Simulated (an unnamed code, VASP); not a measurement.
Sn2Ir in VASP and in the unnamed code

```
Sn Ir
1.0
     0.00000    3.16900    3.16900
     3.16900    0.00000    3.16900
     3.16900    3.16900    0.00000
Sn Ir
2 1
Direct
  0.25000 0.25000 0.25000
  0.75000 0.75000 0.75000
  0.00000 0.00000 0.00000
```

Alike in both runs: task single point; functional PBE; k mesh 10 × 10 × 10; occupations fermi-dirac, width 0.03 eV; no spin polarisation.

|  | VASP | unnamed code |
| --- | --- | --- |
| version | VASP 6.6.1 | unnamed code |
| potentials or method | VASP PAW PBE potentials, release 64 (Sn_d, Ir), cutoff 520 eV | all-electron LAPW, scalar-relativistic |

```csv
,VASP,unnamed code,unnamed code less VASP
pressure (GPa),5.7,5.7,-0.02
```

The unnamed code ran all-electron here, so the differences hold the error of VASP's frozen core and of both bases.

The runs have no spin-orbit coupling, so splittings on Ir are missing.

Time and hardware:

|  | VASP | unnamed code |
| --- | --- | --- |
| wall time | not given | 34 s |
| run on | 1 core | 1 thread |
| processor | Intel Xeon Platinum 8488C (Sapphire Rapids) | not recorded |
| launch command | `mpirun -np 1 vasp_std > vasp.out` | `dft run input.yaml --threads 1 --pin off --max-ram 3072MiB --backend cpu --events-out ev --progress --plain --runs-dir out` |

Each time is that of a single run on a shared host, so it is rough. A run may also have computed things that aren't shown. The unnamed code was a development build.
